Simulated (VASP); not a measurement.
Input of a VASP 6.6.1 run:

INCAR

```
SYSTEM = LaBRh3
PREC     = Accurate       ! precision mode
ENCUT    = 520            ! plane-wave cutoff, eV
EDIFF    = 1E-6           ! SCF threshold, eV
ISMEAR   = -1             ! smearing method
SIGMA    = 0.15           ! smearing width, eV
LREAL    = .False.        ! projectors in reciprocal space
LASPH    = .True.         ! aspherical terms in the spheres
NELM     = 100            ! most SCF steps
ALGO     = Fast           ! electronic algorithm
ISIF     = 2              ! what is computed and relaxed
LWAVE    = .False.        ! write WAVECAR
LCHARG   = .False.        ! write CHGCAR
GGA      = PS             ! functional
NBANDS   = 38             ! bands
```

KPOINTS

```
regular mesh
0
Gamma
  5 5 5
  0 0 0
```

The input POSCAR:

```
LaBRh3
1.0
    4.2420000000      0.0000000000      0.0000000000
    0.0000000000      4.2420000000      0.0000000000
    0.0000000000      0.0000000000      4.2420000000
La B Rh
1 1 3
Direct
    0.0000000000      0.0000000000      0.0000000000
    0.5000000000      0.5000000000      0.5000000000
    0.0000000000      0.5000000000      0.5000000000
    0.5000000000      0.0000000000      0.5000000000
    0.5000000000      0.5000000000      0.0000000000
```

Potentials or basis: VASP PAW PBE potentials, release 64 (La, B, Rh_pv).

The run is started by

```bash
$ cat potpaw_PBE.64/La/POTCAR potpaw_PBE.64/B/POTCAR potpaw_PBE.64/Rh_pv/POTCAR > POTCAR
$ mpirun -np 1 vasp_std > vasp.out
```

What does it give for the band gap on the k mesh?

None (metal or under the smearing width).

Predict the pressure.

-2.0 GPa.

Caveat: the PAW data sets were made with another functional, which shifts forces and pressure a little. The run has no spin-orbit coupling, so splittings on La are missing.

Timing: the PBEsol single point behind this (5 atoms in its input) needed 48 s of wall time on one MPI rank of AMD EPYC 9R14 (Zen 4). The host was shared with other jobs.
